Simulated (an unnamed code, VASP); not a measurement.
This is a calculation of CrN2 for the unnamed code.

The input input.yaml:

```yaml
crystal:
  lattice:
    - [3.8221353648, 0.0, 0.0]
    - [0.0, 4.7113311449, 0.0]
    - [0.0, 0.0, 2.7273342563]
  atoms:
    - { symbol: Cr, position: [0.0, 0.0, 0.0], spin: 3.0 }
    - { symbol: Cr, position: [0.5, 0.5, 0.5], spin: 3.0 }
    - { symbol: "N", position: [0.86617, 0.588775, 0.0] }
    - { symbol: "N", position: [0.13383, 0.411225, 0.0] }
    - { symbol: "N", position: [0.36617, 0.911225, 0.5] }
    - { symbol: "N", position: [0.63383, 0.088775, 0.5] }
hamiltonian:
  xc: pbe
  pseudopotentials: { kind: paw }
magnetization:
  spin_polarized: true
kpoints:
  mp_grid: { grid: [7, 6, 10] }
scf:
  occupations: { method: fermi_dirac, width: 0.05 }
output:
  forces: true
  stress: true
  eigenvalues: true
```

Potentials or basis: unnamed-code PAW.

Command:

```bash
$ dft run input.yaml --threads 2 --pin off --max-ram 5120MiB --backend cpu --events-out ev --progress --plain --runs-dir out
```

Q: Translate it to VASP 6.6.1. Potentials there: VASP PAW PBE potentials, release 64 (Cr_pv, N).

A: As run (the cutoff follows the program's own potentials):

Contents of INCAR:

```
PREC     = Accurate       # precision mode
ENCUT    = 520            # plane-wave cutoff, eV
EDIFF    = 1E-7           # SCF threshold, eV
ISMEAR   = -1             # smearing method
SIGMA    = 0.05           # smearing width, eV
LREAL    = False          # projectors in reciprocal space
LASPH    = True           # aspherical terms in the spheres
NELM     = 120            # most SCF steps
ALGO     = Normal         # electronic algorithm
ISIF     = 2              # what is computed and relaxed
LWAVE    = False          # write WAVECAR
LCHARG   = False          # write CHGCAR
ISPIN    = 2              # spin polarisation
MAGMOM   = 3 3 0 0 0 0    # initial moments
LORBIT   = 11             # projections on sites
LMAXMIX  = 4              # l up to which the mixer works
GGA      = PE             # functional
NBANDS   = 35             # bands
```

File KPOINTS:

```
Automatic mesh
0
Gamma
  7 6 10
```

POSCAR

```
CrN2
1.0
    3.8221353648      0.0000000000      0.0000000000
    0.0000000000      4.7113311449      0.0000000000
    0.0000000000      0.0000000000      2.7273342563
Cr N
2 4
Direct
    0.0000000000      0.0000000000      0.0000000000
    0.5000000000      0.5000000000      0.5000000000
    0.8661700000      0.5887750000      0.0000000000
    0.1338300000      0.4112250000      0.0000000000
    0.3661700000      0.9112250000      0.5000000000
    0.6338300000      0.0887750000      0.5000000000
```

Potentials or basis: VASP PAW PBE potentials, release 64 (Cr_pv, N).

Launch:

```console
$ cat potpaw_PBE.64/Cr_pv/POTCAR potpaw_PBE.64/N/POTCAR > POTCAR
$ mpirun -np 1 vasp_std > vasp.out
```

Both were run:

|  | VASP | unnamed code | unnamed code less VASP |
| --- | --- | --- | --- |
| gap on the k mesh at the Fermi level (eV) | none | none | - |
| pressure (GPa) | 17.8 | 17.4 | -0.43 |
| largest component of the traceless stress (GPa) | 3.82 | 3.60 | -0.225 |
| rms of the force components (eV/Å) | 0.387 | 0.374 | -0.0130 |
| net moment per atom (μB) | 0.70 | 0.70 | 0.000 |
| size of the moment on the site where the two differ most (μB) | 2.15 | 1.81 | -0.342 |

Site moments also hang on the region over which each program counts them. Atom by atom the forces differ by 0.013 eV/Å (rms over components). A gap of «none» marks a metal or a gap that the smearing closes. The two sets of potentials don't hold the same shells in valence.

Caveats: only a ferromagnetic start was run, and an antiferromagnetic order may lie lower in energy; the pressure holds a Pulay correction of +0.8 GPa for the finite cutoff (unnamed code).

Run times:

|  | unnamed code | VASP |
| --- | --- | --- |
| wall time | 36 s | not given |
| run on | 2 threads | 1 core |
| processor | Intel Xeon at 2.5 GHz (Skylake/Cascade Lake) | Intel Xeon Platinum 8488C (Sapphire Rapids) |
| launch command | `dft run input.yaml --threads 2 --pin off --max-ram 5120MiB --backend cpu --events-out ev --progress --plain --runs-dir out` | `mpirun -np 1 vasp_std > vasp.out` |

Each run was timed once on a shared host, so it is rough. A time includes anything else that the run computed. The unnamed code was a development build. These times show the scale of the cost.
